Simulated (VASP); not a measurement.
# CuSe2 in VASP: relaxation of the atoms with PBE+D4

Aim: the relaxation of the atoms of CuSe2 with PBE+D4.

All numbers are computed with VASP 6.6.1; they aren't measurements. Logs are shortened: lines on timing, memory, paths and dates and some standing lists are left out, and cuts for length are marked.

### 1 The cell of the first run

The cell holds a slab with vacuum, 9 atoms: a = 3.747 Å, b = 5.023 Å, c = 22.622 Å, α = 90.00°, β = 90.00°, γ = 90.00°.

### 2 Relaxation of the atoms, PBE+D4 (the (0 1 0) slab of CuSe2, cut from the database cell, not relaxed)

Input file INCAR:

```
ALGO = Fast
DIPOL = 0.5 0.5 0.500
EDIFF = 1E-6
EDIFFG = -0.02
ENCUT = 520
GGA = PE
IBRION = 2
IDIPOL = 3
ISIF = 2
ISMEAR = 0
IVDW = 13
LASPH = T
LCHARG = F
LDIPOL = T
LREAL = F
LWAVE = F
NELM = 60
NSW = 60
PREC = Accurate
SIGMA = 0.05
```

Input file KPOINTS:

```
k-points
0
Gamma
  7 6 1
```

Input file POSCAR:

```
CuSe2
1.0
    3.7468000000      0.0000000000      0.0000000000
    0.0000000000      5.0226000000      0.0000000000
    0.0000000000      0.0000000000     22.6219501400
Se Cu
6 3
Selective dynamics
Direct
    0.5000000000      0.6835000000      0.3315364040  F F F
    0.5000000000      0.3165000000      0.3945835830  F F F
    0.0000000000      0.8165000000      0.4684764105  F F F
    0.0000000000      0.1835000000      0.5315235895  T T T
    0.5000000000      0.6835000000      0.6054164170  T T T
    0.5000000000      0.3165000000      0.6684635960  T T T
    0.0000000000      0.0000000000      0.3630599935  F F F
    0.5000000000      0.5000000000      0.5000000000  T T T
    0.0000000000      0.0000000000      0.6369400065  T T T
```

Potentials or basis: VASP PAW PBE potentials, release 64 (Se, Cu).

Command:

```
$ cat potpaw_PBE.64/Se/POTCAR potpaw_PBE.64/Cu/POTCAR > POTCAR
$ mpirun -np 1 vasp_std > vasp.out
```

OUTCAR:

```text
EDIFF = 1E-6
   EDIFFG = -0.02
   ENCUT = 520
   GGA = PE
   IBRION = 2
   ISIF = 2
   ISMEAR = 0
   IVDW = 13
   LASPH = T
   LREAL = F
   NELM = 60
   NSW = 60
   PREC = Accurate

 ion  position               nearest neighbor table
   1  0.500  0.684  0.332-   2 2.33   7 2.56   7 2.56
   2  0.500  0.316  0.395-   1 2.33   8 2.56   7 2.56   7 2.56
   3  0.000  0.816  0.468-   4 2.33   7 2.56   8 2.56   8 2.56
   4  0.000  0.184  0.532-   3 2.33   9 2.56   8 2.56   8 2.56
   5  0.500  0.684  0.605-   6 2.33   8 2.56   9 2.56   9 2.56
   6  0.500  0.316  0.668-   5 2.33   9 2.56   9 2.56
   7  0.000  0.000  0.363-   3 2.56   2 2.56   2 2.56   1 2.56   1 2.56
   8  0.500  0.500  0.500-   2 2.56   5 2.56   4 2.56   3 2.56   3 2.56   4 2.56
   9  0.000  0.000  0.637-   4 2.56   5 2.56   5 2.56   6 2.56   6 2.56

  LATTYP: Found a simple orthorhombic cell.
 ALAT       =     3.7468000000
 B/A-ratio  =     1.3405038967
 C/A-ratio  =     6.0376721843

  Lattice vectors:

 A1 = (   3.7468000000,   0.0000000000,   0.0000000000)
 A2 = (   0.0000000000,   5.0226000000,   0.0000000000)
 A3 = (   0.0000000000,   0.0000000000,  22.6219501400)

Analysis of symmetry for initial positions (statically):
=====================================================================
 Subroutine PRICEL returns:
 Original cell was already a primitive cell.

 Routine SETGRP: Setting up the symmetry group for a
 simple orthorhombic supercell.

 Subroutine GETGRP returns: Found  4 space group operations
 (whereof  4 operations were pure point group operations)
 out of a pool of  8 trial point group operations.

The static configuration has the point symmetry C_2h.

Analysis of symmetry for dynamics (positions and initial velocities):
=====================================================================
 Subroutine PRICEL returns:
 Original cell was already a primitive cell.

 Routine SETGRP: Setting up the symmetry group for a
 simple orthorhombic supercell.

 Subroutine GETGRP returns: Found  4 space group operations
 (whereof  4 operations were pure point group operations)
 out of a pool of  8 trial point group operations.

The dynamic configuration has the point symmetry C_2h.

Analysis of constrained symmetry for selective dynamics:
=====================================================================
 Subroutine PRICEL returns:
 Original cell was already a primitive cell.

 Routine SETGRP: Setting up the symmetry group for a
 simple orthorhombic supercell.

 Subroutine GETGRP returns: Found  2 space group operations
 (whereof  2 operations were pure point group operations)
 out of a pool of  8 trial point group operations.

The constrained configuration has the point symmetry C_1h.

 Subroutine INISYM returns: Found  2 space group operations
 (whereof  2 operations are pure point group operations),
 and found     1 'primitive' translations

----------------------------------------------------------------------------------------

                                     Primitive cell

  volume of cell :     425.7152

  direct lattice vectors                    reciprocal lattice vectors
     3.746800000  0.000000000  0.000000000     0.266894417  0.000000000  0.000000000
     0.000000000  5.022600000  0.000000000     0.000000000  0.199100068  0.000000000
     0.000000000  0.000000000 22.621950140     0.000000000  0.000000000  0.044204854

  length of vectors
     3.746800000  5.022600000 22.621950140     0.266894417  0.199100068  0.044204854

  position of ions in fractional coordinates (direct lattice)
     0.500000000  0.683500000  0.331536404
     0.500000000  0.316500000  0.394583583
     0.000000000  0.816500000  0.468476411
     0.000000000  0.183500000  0.531523589
     0.500000000  0.683500000  0.605416417
     0.500000000  0.316500000  0.668463596
     0.000000000  0.000000000  0.363059994
     0.500000000  0.500000000  0.500000000
     0.000000000  0.000000000  0.636940006

  ion indices of the primitive-cell ions
   primitive index   ion index
                 1           1
                 2           2
                 3           3
                 4           4
                 5           5
                 6           6
                 7           7
                 8           8
                 9           9

----------------------------------------------------------------------------------------

 KPOINTS: k-points

Automatic generation of k-mesh.
 Grid dimensions read from file:
 generate k-points for:    7    6    1

 Generating k-lattice:

  Cartesian coordinates                     Fractional coordinates (reciprocal lattice)
     0.038127774  0.000000000  0.000000000     0.142857143  0.000000000  0.000000000
     0.000000000  0.033183345  0.000000000     0.000000000  0.166666667  0.000000000
     0.000000000  0.000000000  0.044204854     0.000000000  0.000000000  1.000000000

  Length of vectors
     0.038127774  0.033183345  0.044204854

  Shift w.r.t. Gamma in fractional coordinates (k-lattice)
     0.000000000  0.000000000  0.000000000

 Subroutine IBZKPT returns following result:
 ===========================================

 Found     16 irreducible k-points:

 Following reciprocal coordinates:
            Coordinates               Weight
  0.000000  0.000000  0.000000      1.000000
  0.142857  0.000000  0.000000      2.000000
  0.285714  0.000000  0.000000      2.000000
  0.428571  0.000000  0.000000      2.000000
  0.000000  0.166667  0.000000      2.000000
  0.142857  0.166667  0.000000      4.000000
[... 8 lines left out ...]
  0.285714  0.500000  0.000000      2.000000
  0.428571  0.500000  0.000000      2.000000
   k-points           NKPTS =     16   k-points in BZ     NKDIM =     16   number of bands    NBANDS=     41
   number of dos      NEDOS =    301   number of ions     NIONS =      9
   total plane-waves  NPLWV = 188160
   dimension x,y,z NGX =    28 NGY =   40 NGZ =  168
   dimension x,y,z NGXF=    56 NGYF=   80 NGZF=  336
   ions per type =               6   3
   NGX,Y,Z   is equivalent  to a cutoff of  12.42, 13.24, 12.35 a.u.
   NGXF,Y,Z  is equivalent  to a cutoff of  24.85, 26.48, 24.69 a.u.
 SYSTEM =  unknown system
   PREC   = accura    normal or accurate (medium, high low for compatibility)
   ISTART =      0    job   : 0-new  1-cont  2-samecut
   ICHARG =      2    charge: 1-file 2-atom 10-const
   ISPIN  =      1    spin polarized calculation?
   LNONCOLLINEAR =      F non collinear calculations
   LSORBIT =      F    spin-orbit coupling
   LASPH  =      T    aspherical Exc in radial PAW
   ENCUT  =  520.0 eV  38.22 Ry    6.18 a.u.   6.97  9.34 42.06*2*pi/ulx,y,z
   NELM   =     60;   NELMIN=  2; NELMDL= -5     # of ELM steps
   EDIFF  = 0.1E-05   stopping-criterion for ELM
   LREAL  =      F    real-space projection
   EDIFFG = -.2E-01   stopping-criterion for IOM
   NSW    =     60    number of steps for IOM
   IBRION =      2    ionic relax: 0-MD 1-quasi-New 2-CG
   NFREE  =      1    steps in history (QN), initial steepest desc. (CG)
   ISIF   =      2    stress and relaxation
   ISYM   =      2    0-nonsym 1-usesym 2-fastsym
   POTIM  = 0.5000    time-step for ionic-motion
   TEBEG  =    0.0;   TEEND  =   0.0 temperature during run
   PSTRESS=    0.0 pullay stress
   NELECT =      69.0000    total number of electrons
   NUPDOWN=      -1.0000    fix difference up-down
   EMIN   =  10.00;   EMAX   =-10.00  energy-range for DOS
   EFERMI =   0.00;   METHOD = LEGACY
   ISMEAR =     0;   SIGMA  =   0.05  broadening in eV -4-tet -1-fermi 0-gaus
   EFERMI_NEDOS =   21; number of points for ismear=-14 and -15
   IALGO  =     68    algorithm
   IMIX   =      4    mixing-type and parameters
     AMIX     =   0.40;   BMIX     =  1.00
     AMIX_MAG =   1.60;   BMIX_MAG =  1.00
  volume/ion in A,a.u.               =      47.30       319.21
  Fermi-wavevector in a.u.,A,eV,Ry     =   0.892589  1.686748 10.839965  0.796715
  Thomas-Fermi vector in A             =   2.014557
   LORBIT       =      0    0 simple, 1 ext, 2 COOP (PROOUT), +10 PAW based schemes
   GGA     = PE    functional components
   LHFCALC =     F    Hartree Fock is set to
   AEXX    =    0.0000 exact exchange contribution
   IVDW    =    13    specifies the selected vdW correction
   LEPSILON=     F    determine dielectric tensor
   LRPA    =     F    only Hartree local field effects (RPA)
 conjugate gradient relaxation of ions
 non-spin polarized calculation
 RMM-DIIS sequential band-by-band and
 Gauss-broadening in eV      SIGMA  =   0.05
  energy-cutoff  :      520.00
  volume of cell :      425.72
 maximum number of plane-waves:     11498
 NGX is ok and might be reduce to    28
   NGX = 13   NGY = 19   NGZ = 85

--------------------------------------- Ionic step        1  -------------------------------------------

 number of electron      69.0000000 magnetization

 Free energy of the ion-electron system (eV)
  ---------------------------------------------------
  ext. energy  EPLUGINS =         0.00000000
  ---------------------------------------------------
  free energy    TOTEN  =       -32.34940108 eV

  energy without entropy =      -32.34636815  energy(sigma->0) =      -32.34788462

------------------------ aborting loop because EDIFF is reached ----------------------------------------

  DFT-D4 for vdW energy calculation

  Edisp (eV):   -3.13994
[... 79 lines left out ...]
  FREE ENERGIE OF THE ION-ELECTRON SYSTEM (eV)
  ---------------------------------------------------
  free  energy   TOTEN  =       -35.5552822625 eV

  energy  without entropy=      -35.5521361709  energy(sigma->0) =      -35.55370922

 dipolmoment           0.000000      0.000000     -0.000820 electrons x Angstroem

--------------------------------------- Ionic step        3  -------------------------------------------

 number of electron      69.0000007 magnetization

------------------------ aborting loop because EDIFF is reached ----------------------------------------
[... 36 lines left out ...]
  FREE ENERGIE OF THE ION-ELECTRON SYSTEM (eV)
  ---------------------------------------------------
  free  energy   TOTEN  =       -35.6015784498 eV

  energy  without entropy=      -35.5975310321  energy(sigma->0) =      -35.59955474

[... ionic steps 4 to 10 ...]

--------------------------------------- Ionic step       11  -------------------------------------------

 number of electron      69.0000013 magnetization

------------------------ aborting loop because EDIFF is reached ----------------------------------------

 vacuum level on the upper side and lower side of the slab       (xc-potential included)         0.064        -0.078

  DFT-D4 for vdW energy calculation

  Edisp (eV):   -3.13142

  FORCE on cell =-STRESS in cart. coord.  units (eV):
  Direction    XX          YY          ZZ          XY          YZ          ZX
  --------------------------------------------------------------------------------------
  -------------------------------------------------------------------------------------
  Total      -4.39017    -5.24654     0.67319     0.00000    -0.84745     0.00000
  in kB     -16.52238   -19.74534     2.53356     0.00000    -3.18937     0.00000
  external pressure =      -11.24 kB  Pullay stress =        0.00 kB
[... 77 lines left out ...]
--------------------------------------- Ionic step       13  -------------------------------------------

 number of electron      69.0000011 magnetization

 dipolmoment           0.000000      0.000000      0.015944 electrons x Angstroem

 Free energy of the ion-electron system (eV)
  ---------------------------------------------------
  ext. energy  EPLUGINS =         0.00000000
  ---------------------------------------------------
  free energy    TOTEN  =       -32.55675067 eV

  energy without entropy =      -32.55179495  energy(sigma->0) =      -32.55427281

 E-fermi :  -0.9117     XC(G=0):  -4.8881

 val. band max:       -0.9237251720   @ k =   0.0000   0.3333   0.0000
 cond. band min:      -0.8877287136   @ k =   0.4286   0.3333   0.0000
 fundamental gap:      0.0359964583
 Fermi energy:        -0.9117426605

 k-point     1 :       0.0000    0.0000    0.0000
  band No.  band energies     occupation
      1     -16.2583      2.00000
      2     -15.7314      2.00000
      3     -15.3532      2.00000
      4     -12.8434      2.00000
      5     -12.5456      2.00000
      6     -12.5183      2.00000
[... 693 lines left out ...]
     40       2.5909      0.00000
     41       3.4099      0.00000

------------------------ aborting loop because EDIFF is reached ----------------------------------------

 vacuum level on the upper side and lower side of the slab       (xc-potential included)        -0.035        -0.188

  DFT-D4 for vdW energy calculation

  Edisp (eV):   -3.13228

  FORCE on cell =-STRESS in cart. coord.  units (eV):
  Direction    XX          YY          ZZ          XY          YZ          ZX
  --------------------------------------------------------------------------------------
  -------------------------------------------------------------------------------------
  Total      -4.35613    -5.19629     0.69808     0.00000    -0.77591     0.00000
  in kB     -16.39428   -19.55620     2.62721     0.00000    -2.92012     0.00000
  external pressure =      -11.11 kB  Pullay stress =        0.00 kB
[... 24 lines left out ...]
  FREE ENERGIE OF THE ION-ELECTRON SYSTEM (eV)
  ---------------------------------------------------
  free  energy   TOTEN  =       -35.6890270027 eV

  energy  without entropy=      -35.6840712762  energy(sigma->0) =      -35.68654914

 reached required accuracy - stopping structural energy minimisation

 vacuum level on the upper side and lower side of the slab         4.048         3.893
```

It took 30 min on 1 thread of Intel Xeon 6975P-C (Granite Rapids), shared host; peak memory 0.62 GiB.

Results:

```yaml
Free_energy: -35.6890 eV
Energy_gained_by_relaxing: 22.2 meV/atom
Ionic_steps: 13
Band_gap_on_the_k_mesh: none (metal or under the smearing width)
Dispersion_energy_per_atom: -0.348 eV
```

Step by step:
```csv
step,energy change (eV),largest force (eV/Å),pressure (GPa)
1,0.0000,0.8593,-1.08
2,-0.0659,0.8587,-1.18
3,-0.1122,0.8992,-1.34
4,-0.1639,0.8596,-1.26
5,-0.1886,0.8613,-1.14
6,-0.1935,0.8573,-1.12
7,-0.1950,0.8535,-1.09
8,-0.1975,0.8499,-1.13
9,-0.1979,0.8480,-1.14
10,-0.1988,0.8452,-1.13
11,-0.1989,0.8435,-1.12
12,-0.1995,0.8402,-1.13
13,-0.1997,0.8375,-1.11
```

Final structure:
```cif
data_structure
_symmetry_space_group_name_H-M 'P 1'
_symmetry_Int_Tables_number 1
_cell_length_a 3.7468
_cell_length_b 5.0226
_cell_length_c 22.6220
_cell_angle_alpha 90.000
_cell_angle_beta 90.000
_cell_angle_gamma 90.000
_cell_volume 425.72
loop_
_atom_site_label
_atom_site_type_symbol
_atom_site_fract_x
_atom_site_fract_y
_atom_site_fract_z
_atom_site_occupancy
Se1 Se 0.50000 0.68350 0.33154 1
Se2 Se 0.50000 0.31650 0.39458 1
Se3 Se 0.00000 0.81650 0.46848 1
Se4 Se 0.00000 0.20450 0.52801 1
Se5 Se 0.50000 0.69058 0.61411 1
Se6 Se 0.50000 0.28770 0.67031 1
Cu1 Cu 0.00000 0.00000 0.36306 1
Cu2 Cu 0.50000 0.51874 0.50251 1
Cu3 Cu 0.00000 0.01611 0.62892 1
```

Levels at points of the mesh, in eV from the Fermi level:
```tsv
k point	band 31	band 32	band 33	band 34	band 35	band 36	band 37	band 38
(0.00, 0.00, 0.00)	-1.30	-1.21	-0.32	0.99	1.11	1.23	1.31	1.43
(0.00, 0.50, 0.00)	-0.76	-0.42	-0.42	-0.18	-0.13	-0.04	1.33	1.55
```

Caveat: the run has no spin polarisation.
